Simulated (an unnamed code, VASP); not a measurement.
**AlAs: VASP beside the unnamed code**

Wanted: the spread between two codes on one cell, functional and k mesh. The cell is taken from a series of runs on this material, whose earlier steps may have relaxed, scaled, displaced or heated it; both programs get it as it stands.

Calculated with the unnamed code; plane waves, with VASP 6.6.1 beside it; PBE.

## Step 1: Starting point

It takes space group R3m (No. 160, trigonal). Conventional cell: a = 4.212 Å, b = 4.212 Å, c = 9.743 Å, α = 90.00°, β = 90.00°, γ = 120.00°. Nearest to Al lie 4 As at 2.48 to 2.55 Å. Nearest to As lie 4 Al at 2.48 to 2.55 Å. Farther neighbours are not listed.

## Step 2: VASP: zone-centre phonons, PBE

Second derivatives magnify differences that forces hide, and they need a tight electronic threshold.

Lines of VASP's logs that name or quote its potential files are left out.

The input, INCAR:

```
SYSTEM = AlAs
PREC = Accurate
ENCUT = 500
EDIFF = 1E-08
NELM = 120
ISMEAR = 0
SIGMA = 0.01
LREAL = .FALSE.
ALGO = Normal
GGA = PE
NBANDS = 10
LORBIT = 11
LWAVE = .FALSE.
LCHARG = .FALSE.
ISIF = 2
IBRION = 8
LEPSILON = .TRUE.
LASPH = .TRUE.
GGA_COMPAT = .FALSE.
EFERMI = MIDGAP
KPAR = 2
```

The input, POSCAR:

```
AlAs
1.0
   -0.1106318491      2.8679482029      2.8679482029
    2.8679482029     -0.1106318491      2.8679482029
    2.8679482029      2.8679482029     -0.1106318491
Al As
1 1
Direct
    0.0024919628      0.0024919628      0.0024919628
    0.7475080372      0.7475080372      0.7475080372
```

The input, KPOINTS:

```
Automatic mesh
0
Gamma
12 12 12
0 0 0
```

The projector-augmented-wave data sets are Al and As (PBE family, release 64).

Started as:

```console
mpirun -np 2 vasp_std
```

Numbers of over 12 decimals in the logs are rounded to 6 here.

Output:

```text
[banner, memory and clock lines left out]
running    2 mpi-ranks, on    1 nodes
 distrk:  each k-point on    1 cores,    2 groups
 distr:  one band on    1 cores,    1 groups

 POSCAR found type information on POSCAR AlAs
 POSCAR found :  2 types and       2 ions
 LDA part: xc-table for (Slater+PW92), standard interpolation
 POSCAR, INCAR and KPOINTS ok, starting setup
 FFT: planning ... GRIDC
 FFT: planning ... GRID_SOFT
 FFT: planning ... GRID
 WAVECAR not read
 entering main loop
       N       E                     dE             d eps       ncg     rms          rms(c)
DAV:   1     0.134946936124E+02    0.13495E+02   -0.28740E+03  3780   0.570E+02
DAV:   2    -0.856172634898E+01   -0.22056E+02   -0.21106E+02  4748   0.872E+01
DAV:   3    -0.952936789635E+01   -0.96764E+00   -0.96622E+00  4750   0.191E+01
DAV:   4    -0.953684286411E+01   -0.74750E-02   -0.74743E-02  4498   0.195E+00
DAV:   5    -0.953696969563E+01   -0.12683E-03   -0.12683E-03  4496   0.247E-01    0.297E+00
DAV:   6    -0.935223575465E+01    0.18473E+00   -0.39152E-01  4068   0.233E+00    0.170E+00
DAV:   7    -0.932553859010E+01    0.26697E-01   -0.15913E-01  4506   0.165E+00    0.653E-01
DAV:   8    -0.932618518918E+01   -0.64660E-03   -0.12086E-02  4062   0.538E-01    0.115E-01
DAV:   9    -0.932628918686E+01   -0.10400E-03   -0.57234E-04  4476   0.138E-01    0.649E-02
DAV:  10    -0.932645041735E+01   -0.16123E-03   -0.24103E-04  4236   0.881E-02    0.859E-03
DAV:  11    -0.932645477783E+01   -0.43605E-05   -0.23171E-05  4762   0.225E-02    0.702E-03
DAV:  12    -0.932645558860E+01   -0.81077E-06   -0.30697E-06  4156   0.996E-03    0.233E-03
DAV:  13    -0.932645576898E+01   -0.18038E-06   -0.21988E-07  4628   0.262E-03    0.143E-03
DAV:  14    -0.932645581585E+01   -0.46871E-07   -0.30291E-08  4196   0.104E-03    0.589E-04
DAV:  15    -0.932645582390E+01   -0.80502E-08   -0.44364E-09  3824   0.393E-04
   1 F= -.93264558E+01 E0= -.93264558E+01  d E =0.000000E+00
 Linear response reoptimize wavefunctions to high precision
DAV:   1    -0.932645582769E+01   -0.37911E-08   -0.44094E-10  4274   0.120E-04
DAV:   2    -0.932645582770E+01   -0.47180E-11   -0.98437E-12  2098   0.217E-05
 Linear response G [H, r] |phi>, progress :
  Direction:   1
       N       E                     dE             d eps       ncg     rms
RMM:   1    -0.411127581349E+02   -0.41113E+02    0.56894E+01  9728   0.441E+01
RMM:   2    -0.331158132028E+02    0.79969E+01   -0.35546E+00  6258   0.113E+01
RMM:   3    -0.331266250256E+02   -0.10812E-01   -0.74016E-02  6348   0.165E+00
RMM:   4    -0.331271825544E+02   -0.55753E-03   -0.15478E-03  6731   0.289E-01
RMM:   5    -0.331272313503E+02   -0.48796E-04   -0.83406E-05  6675   0.617E-02
RMM:   6    -0.331272334664E+02   -0.21162E-05   -0.10765E-05  6895   0.146E-02
RMM:   7    -0.331272332537E+02    0.21272E-06   -0.34609E-06  6840   0.370E-03
RMM:   8    -0.331272332666E+02   -0.12867E-07   -0.48908E-06  7106   0.101E-03
RMM:   9    -0.331272332534E+02    0.13168E-07   -0.15970E-06  6796   0.319E-04
RMM:  10    -0.331272332996E+02   -0.46189E-07   -0.55487E-06  5467   0.138E-04
RMM:  11    -0.331272333613E+02   -0.61682E-07   -0.19520E-06  3870   0.966E-05
RMM:  12    -0.331272333913E+02   -0.30058E-07   -0.29080E-06  3128   0.928E-05
RMM:  13    -0.331272333744E+02    0.16955E-07   -0.13674E-06  2585   0.924E-05
RMM:  14    -0.331272333719E+02    0.24481E-08   -0.25000E-07  2194   0.921E-05
 Linear response G [H, r] |phi>, progress :
  Direction:   2
       N       E                     dE             d eps       ncg     rms
RMM:   1    -0.470748563352E+02   -0.47075E+02   -0.15538E+01  9843   0.439E+01
RMM:   2    -0.379387541005E+02    0.91361E+01   -0.32482E+00  6235   0.113E+01
RMM:   3    -0.379623453629E+02   -0.23591E-01   -0.62931E-02  6419   0.162E+00
RMM:   4    -0.379628295239E+02   -0.48416E-03   -0.76319E-04  6832   0.285E-01
RMM:   5    -0.379629461000E+02   -0.11658E-03   -0.97643E-05  6746   0.612E-02
RMM:   6    -0.379629475103E+02   -0.14104E-05   -0.23937E-05  6976   0.141E-02
RMM:   7    -0.379629478089E+02   -0.29858E-06   -0.19702E-05  6928   0.355E-03
RMM:   8    -0.379629477133E+02    0.95603E-07   -0.12217E-05  7211   0.953E-04
RMM:   9    -0.379629478581E+02   -0.14477E-06    0.27743E-06  7022   0.309E-04
RMM:  10    -0.379629480511E+02   -0.19303E-06    0.43300E-05  5490   0.139E-04
RMM:  11    -0.379629436137E+02    0.44374E-05    0.85094E-05  3978   0.105E-04
RMM:  12    -0.379629438181E+02   -0.20437E-06    0.11469E-05  3225   0.101E-04
RMM:  13    -0.379629443798E+02   -0.56169E-06    0.20397E-06  2548   0.101E-04
RMM:  14    -0.379629438048E+02    0.57497E-06    0.15023E-06  2246   0.100E-04
 Linear response G [H, r] |phi>, progress :
  Direction:   3
       N       E                     dE             d eps       ncg     rms
RMM:   1    -0.286530554997E+02   -0.28653E+02    0.16529E+02  9650   0.428E+01
RMM:   2    -0.254665539287E+02    0.31865E+01   -0.31499E+00  6249   0.105E+01
[...]
RMM:   6    -0.254777340943E+02   -0.13067E-05    0.58025E-06  7032   0.141E-02
RMM:   7    -0.254777347203E+02   -0.62598E-06    0.60245E-06  7018   0.363E-03
RMM:   8    -0.254777349406E+02   -0.22027E-06    0.71193E-06  7233   0.104E-03
RMM:   9    -0.254777356925E+02   -0.75198E-06    0.16894E-05  6888   0.334E-04
[...]
RMM:   2    -0.136520675917E+01   -0.53704E-01   -0.16098E-02 15717   0.637E-01    0.159E+00
RMM:   3    -0.132489342480E+01    0.40313E-01   -0.37051E-02 15723   0.873E-01    0.909E-01
RMM:   4    -0.139661810169E+01   -0.71725E-01   -0.43436E-02 15713   0.101E+00    0.176E-01
RMM:   5    -0.142417596620E+01   -0.27558E-01   -0.17508E-03 15811   0.256E-01    0.293E-02
RMM:   6    -0.142555844620E+01   -0.13825E-02   -0.78134E-05 16518   0.452E-02    0.170E-02
RMM:   7    -0.142703063117E+01   -0.14722E-02   -0.30121E-05 15734   0.309E-02    0.226E-03
RMM:   8    -0.142717850624E+01   -0.14788E-03   -0.23860E-06 16705   0.628E-03    0.727E-04
RMM:   9    -0.142716316734E+01    0.15339E-04   -0.15977E-07 16605   0.195E-03    0.325E-04
RMM:  10    -0.142717250345E+01   -0.93361E-05    0.46692E-08 16757   0.756E-04    0.432E-05
RMM:  11    -0.142716748642E+01    0.50170E-05    0.10008E-07 16561   0.143E-04    0.246E-05
RMM:  12    -0.142716786110E+01   -0.37468E-06    0.50505E-08 12030   0.581E-05    0.450E-06
 change of polarisation eV/A/(eV/A) component  1 :     2.572     0.480    -0.569
 dielectric tensor                  component  1 :    10.327     1.742    -2.063
 Linear response to external field, progress :
  Direction:   2
       N       E                     dE             d eps       ncg     rms          rms(c)
RMM:   1    -0.131149856700E+01   -0.13115E+01   -0.59389E+00 22083   0.340E+00
RMM:   2    -0.136520642712E+01   -0.53708E-01   -0.16091E-02 15719   0.637E-01    0.159E+00
RMM:   3    -0.132489019036E+01    0.40316E-01   -0.37058E-02 15727   0.873E-01    0.909E-01
RMM:   4    -0.139661383716E+01   -0.71724E-01   -0.43438E-02 15713   0.101E+00    0.176E-01
RMM:   5    -0.142416871012E+01   -0.27555E-01   -0.17512E-03 15812   0.256E-01    0.293E-02
RMM:   6    -0.142555751725E+01   -0.13888E-02   -0.78352E-05 16517   0.452E-02    0.170E-02
RMM:   7    -0.142702848680E+01   -0.14710E-02   -0.30007E-05 15730   0.309E-02    0.228E-03
RMM:   8    -0.142717775513E+01   -0.14927E-03   -0.22992E-06 16707   0.632E-03    0.725E-04
RMM:   9    -0.142716242297E+01    0.15332E-04    0.17824E-07 16616   0.195E-03    0.325E-04
RMM:  10    -0.142717178717E+01   -0.93642E-05    0.64558E-07 16727   0.754E-04    0.433E-05
RMM:  11    -0.142716682160E+01    0.49656E-05   -0.72135E-08 16539   0.143E-04    0.249E-05
RMM:  12    -0.142716715824E+01   -0.33664E-06   -0.22586E-09 12074   0.581E-05    0.443E-06
 change of polarisation eV/A/(eV/A) component  2 :     0.280     2.572    -0.369
 dielectric tensor                  component  2 :     1.015    10.327    -1.338
 Linear response to external field, progress :
  Direction:   3
       N       E                     dE             d eps       ncg     rms          rms(c)
RMM:   1    -0.131108605721E+01   -0.13111E+01   -0.59348E+00 22040   0.340E+00
RMM:   2    -0.136520381075E+01   -0.54118E-01   -0.15998E-02 15708   0.635E-01    0.159E+00
RMM:   3    -0.132489313563E+01    0.40311E-01   -0.37049E-02 15716   0.873E-01    0.909E-01
RMM:   4    -0.139661886434E+01   -0.71726E-01   -0.43429E-02 15705   0.101E+00    0.176E-01
RMM:   5    -0.142417732372E+01   -0.27558E-01   -0.17499E-03 15801   0.256E-01    0.293E-02
RMM:   6    -0.142556016286E+01   -0.13828E-02   -0.78396E-05 16510   0.452E-02    0.170E-02
RMM:   7    -0.142703204118E+01   -0.14719E-02   -0.29997E-05 15734   0.309E-02    0.226E-03
RMM:   8    -0.142717996552E+01   -0.14792E-03   -0.23484E-06 16697   0.628E-03    0.727E-04
RMM:   9    -0.142716464090E+01    0.15325E-04    0.78548E-08 16627   0.194E-03    0.325E-04
RMM:  10    -0.142717396157E+01   -0.93207E-05    0.43679E-07 16727   0.755E-04    0.432E-05
RMM:  11    -0.142716894724E+01    0.50143E-05    0.30195E-07 16536   0.143E-04    0.246E-05
RMM:  12    -0.142716932390E+01   -0.37666E-06    0.75059E-08 12027   0.579E-05    0.453E-06
 change of polarisation eV/A/(eV/A) component  3 :     0.481    -0.569     2.572
 dielectric tensor                  component  3 :     1.744    -2.065    10.327
 Linear response DOF=           2
 Linear response progress:
  Degree of freedom:   1/  2
       N       E                     dE             d eps       ncg     rms          rms(c)
RMM:   1    -0.692359119253E-02   -0.69236E-02    0.20239E-03 23462   0.530E-01
RMM:   2    -0.586591908309E-02    0.10577E-02   -0.48310E-04 14781   0.141E-01    0.431E-02
RMM:   3    -0.578445907531E-02    0.81460E-04   -0.12685E-05 15701   0.315E-02    0.275E-02
RMM:   4    -0.569198963594E-02    0.92469E-04   -0.22772E-06 15072   0.303E-02    0.202E-03
RMM:   5    -0.568458516721E-02    0.74045E-05    0.17498E-07 16255   0.391E-03    0.109E-03
RMM:   6    -0.568024925879E-02    0.43359E-05   -0.16623E-07 15921   0.149E-03    0.455E-04
RMM:   7    -0.567906816738E-02    0.11811E-05    0.65716E-08 15999   0.653E-04    0.140E-04
RMM:   8    -0.567906377287E-02    0.43945E-08    0.39984E-08 16231   0.237E-04    0.281E-05
 first order change of Fermi-energy   0.84818E+00
 force on displaced ion       1 direction 1 :  -7.576  -0.349  -0.349
 Born effective charge ion    1 direction 1 :   2.201  -0.082  -0.082
 Linear response progress:
  Degree of freedom:   2/  2
       N       E                     dE             d eps       ncg     rms          rms(c)
RMM:   1    -0.445547249950E-01   -0.44555E-01    0.88603E-02 22089   0.116E+00
RMM:   2    -0.447131522683E-01   -0.15843E-03   -0.81240E-04 15219   0.192E-01    0.797E-02
RMM:   3    -0.448799768245E-01   -0.16682E-03   -0.44657E-05 15827   0.393E-02    0.465E-02
RMM:   4    -0.452724058233E-01   -0.39243E-03   -0.38587E-05 15560   0.362E-02    0.564E-03
RMM:   5    -0.452693895614E-01    0.30163E-05    0.38681E-07 16319   0.692E-03    0.210E-03
RMM:   6    -0.452610474697E-01    0.83421E-05   -0.76135E-10 16729   0.112E-03    0.106E-03
RMM:   7    -0.452586922314E-01    0.23552E-05   -0.10502E-07 15993   0.847E-04    0.132E-04
RMM:   8    -0.452587384652E-01   -0.46234E-07   -0.14443E-08 16647   0.241E-04    0.541E-05
RMM:   9    -0.452587190971E-01    0.19368E-07   -0.73176E-09 16728   0.623E-05    0.306E-05
RMM:  10    -0.452588493607E-01   -0.13026E-06   -0.17510E-08 16580   0.337E-05    0.363E-06
RMM:  11    -0.452588554376E-01   -0.60770E-08   -0.15097E-08 17482   0.776E-06    0.168E-06
 first order change of Fermi-energy  -0.84784E+00
 force on displaced ion       2 direction 1 :  -7.577  -0.349  -0.349
 Born effective charge ion    2 direction 1 :  -2.211   0.081   0.081
 Born effective charges drift removed
 Linear response finished
```

Hardware: 2 MPI ranks of Intel Xeon Platinum 8375C at 2.90GHz (Ice Lake), shared host.

Parts of OUTCAR (step 2):

```text
ion  position               nearest neighbor table
   1  0.002  0.002  0.002-   2 2.48   2 2.55   2 2.55   2 2.55
   2  0.748  0.748  0.748-   1 2.48   1 2.55   1 2.55   1 2.55

  LATTYP: Found a trigonal (rhomboedric) cell.
 ALAT       =     4.0573998072
 COS(alpha) =     0.4610816830

 Subroutine GETGRP returns: Found  6 space group operations
 (whereof  6 operations were pure point group operations)

The static configuration has the point symmetry C_3v.

 Found    189 irreducible k-points:

   k-points           NKPTS =    189   k-points in BZ     NKDIM =    189   number of bands    NBANDS=     10

   dimension x,y,z NGX =    30 NGY =   30 NGZ =   30
   dimension x,y,z NGXF=    60 NGYF=   60 NGZF=   60

   ENCUT  =  500.0 eV  36.75 Ry    6.06 a.u.   7.40  7.40  7.40*2*pi/ulx,y,z

   NELECT =       8.0000    total number of electrons

 k-points in reciprocal lattice and weights: Automatic mesh
   0.00000000  0.00000000  0.00000000       0.001
   0.08333333  0.00000000  0.00000000       0.003
   0.16666667  0.00000000 -0.00000000       0.003
   0.25000000 -0.00000000 -0.00000000       0.003
   0.33333333  0.00000000  0.00000000       0.003
   0.41666667  0.00000000  0.00000000       0.003
   0.50000000 -0.00000000 -0.00000000       0.002
   0.08333333  0.08333333  0.00000000       0.003
   0.16666667  0.08333333  0.00000000       0.007
[...]
-0.41666667  0.50000000  0.41666667       0.003
   0.50000000  0.50000000  0.50000000       0.001

 average (electrostatic) potential at core
       1 -77.1188       2 -50.3905

  Total       -1.0539721     -1.0539721     -1.0539721      0.5476486      0.5476486      0.5476486
  in kB      -33.8359366    -33.8359366    -33.8359366     17.5813015     17.5813015     17.5813015
  external PRESSURE =     -33.8359366 kB  Pullay stress =       0.0000000 kB

  energy-cutoff  :      500.00
  volume of cell :       49.91
      direct lattice vectors                 reciprocal lattice vectors
    -0.110631849  2.867948203  2.867948203    -0.164563823  0.171166620  0.171166620
     2.867948203 -0.110631849  2.867948203     0.171166620 -0.164563823  0.171166620
     2.867948203  2.867948203 -0.110631849     0.171166620  0.171166620 -0.164563823

 POSITION                                       TOTAL-FORCE (eV/Angst)
 -----------------------------------------------------------------------------------
      0.01402      0.01402      0.01402         0.001639      0.001639      0.001639
      4.20493      4.20493      4.20493        -0.001639     -0.001639     -0.001639
 -----------------------------------------------------------------------------------
    total drift:                                0.000009      0.000009      0.000009

 MACROSCOPIC STATIC DIELECTRIC TENSOR (including local field effects in DFT)
 ------------------------------------------------------
          10.326862    -0.160817    -0.160817
          -0.160817    10.326862    -0.160817
          -0.160817    -0.160817    10.326862
 ------------------------------------------------------

 PIEZOELECTRIC TENSOR (including local field effects)  for field in x, y, z        (C/m^2)
          XX          YY          ZZ          XY          YZ          ZX
  --------------------------------------------------------------------------------
  x     0.04232    -0.06051    -0.06051    -0.01663     0.69805    -0.01663
  y    -0.06051     0.04232    -0.06051    -0.01663    -0.01663     0.69805
  z    -0.06051    -0.06051     0.04232     0.69805    -0.01663    -0.01663

 BORN EFFECTIVE CHARGES (including local field effects) (in |e|, cummulative output)
 ---------------------------------------------------------------------------------
 ion    1
    1     2.20575    -0.08148    -0.08148
    2    -0.08148     2.20575    -0.08148
    3    -0.08148    -0.08148     2.20575
 ion    2
    1    -2.20575     0.08148     0.08148
    2     0.08148    -2.20575     0.08148
    3     0.08148     0.08148    -2.20575

 Eigenvectors and eigenvalues of the dynamical matrix
 ----------------------------------------------------

   1 f  =   10.096125 THz    63.435823 2PiTHz  336.770473 cm-1    41.754198 meV
             X         Y         Z           dx          dy          dz
      0.014018  0.014018  0.014018     0.495046    0.495046    0.495046
      4.204930  4.204930  4.204930    -0.297091   -0.297091   -0.297091

   2 f  =    9.436360 THz    59.290399 2PiTHz  314.763089 cm-1    39.025632 meV
             X         Y         Z           dx          dy          dz
      0.014018  0.014018  0.014018     0.570221    0.066656   -0.636877
      4.204930  4.204930  4.204930    -0.342209   -0.040002    0.382211

   3 f  =    9.436360 THz    59.290399 2PiTHz  314.763089 cm-1    39.025632 meV
             X         Y         Z           dx          dy          dz
      0.014018  0.014018  0.014018     0.406185   -0.696918    0.290733
      4.204930  4.204930  4.204930    -0.243765    0.418244   -0.174479

   4 f/i=    0.000206 THz     0.001294 2PiTHz    0.006868 cm-1     0.000852 meV
             X         Y         Z           dx          dy          dz
      0.014018  0.014018  0.014018    -0.297091   -0.297091   -0.297092
      4.204930  4.204930  4.204930    -0.495045   -0.495045   -0.495046

   5 f/i=    0.000229 THz     0.001440 2PiTHz    0.007645 cm-1     0.000948 meV
             X         Y         Z           dx          dy          dz
      0.014018  0.014018  0.014018     0.047792    0.337606   -0.385397
      4.204930  4.204930  4.204930     0.079636    0.562551   -0.642185

   6 f/i=    0.000229 THz     0.001440 2PiTHz    0.007645 cm-1     0.000948 meV
             X         Y         Z           dx          dy          dz
      0.014018  0.014018  0.014018    -0.417426    0.250102    0.167324
      4.204930  4.204930  4.204930    -0.695555    0.416743    0.278811

 MACROSCOPIC STATIC DIELECTRIC TENSOR IONIC CONTRIBUTION
 ------------------------------------------------------
           2.359156    -0.265212    -0.265212
          -0.265212     2.359156    -0.265212
          -0.265212    -0.265212     2.359156
 ------------------------------------------------------

 ELASTIC MODULI CONTR FROM IONIC RELAXATION (kBar)
 Direction    XX          YY          ZZ          XY          YZ          ZX
 --------------------------------------------------------------------------------
 XX          -7.2882     -6.6988     -6.6988    -17.4063    -24.2401    -17.9129
 YY          -6.6988     -7.2882     -6.6988    -17.9129    -17.4063    -24.2401
 ZZ          -6.6988     -6.6988     -7.2882    -24.2401    -17.9129    -17.4063
 XY         -17.4063    -17.9129    -24.2401   -106.3614    -32.5620    -32.5620
 YZ         -24.2401    -17.4063    -17.9129    -32.5620   -106.3614    -32.5620
 ZX         -17.9129    -24.2401    -17.4063    -32.5620    -32.5620   -106.3614
 --------------------------------------------------------------------------------

 PIEZOELECTRIC TENSOR IONIC CONTR  for field in x, y, z        (C/m^2)
          XX          YY          ZZ          XY          YZ          ZX
  --------------------------------------------------------------------------------
  x    -0.08568    -0.04867    -0.04867    -0.02201    -0.45111    -0.05382
  y    -0.04867    -0.08568    -0.04867    -0.05382    -0.02201    -0.45111
  z    -0.04867    -0.04867    -0.08568    -0.45111    -0.05382    -0.02201
```

The dielectric response converges more slowly with the mesh than energies do, so tensor and charges may still move on a finer one.

(Continued in part 2 of 2.)

[Lines on the potential files, build, host, timing and source positions are cut from VASP's logs without a mark.]

[Logs are printed without paths, hosts, clocks, repeated set-up lines and the standing remarks that a program may print on its own settings, such as how far it seeks lower states.]

[Hosts, paths, dates, database ids (printed as entryN), source tags and the programs' standing remarks are cut or masked in the printed files.]

[VASP runs that did not converge can be left out without a line of their own.]
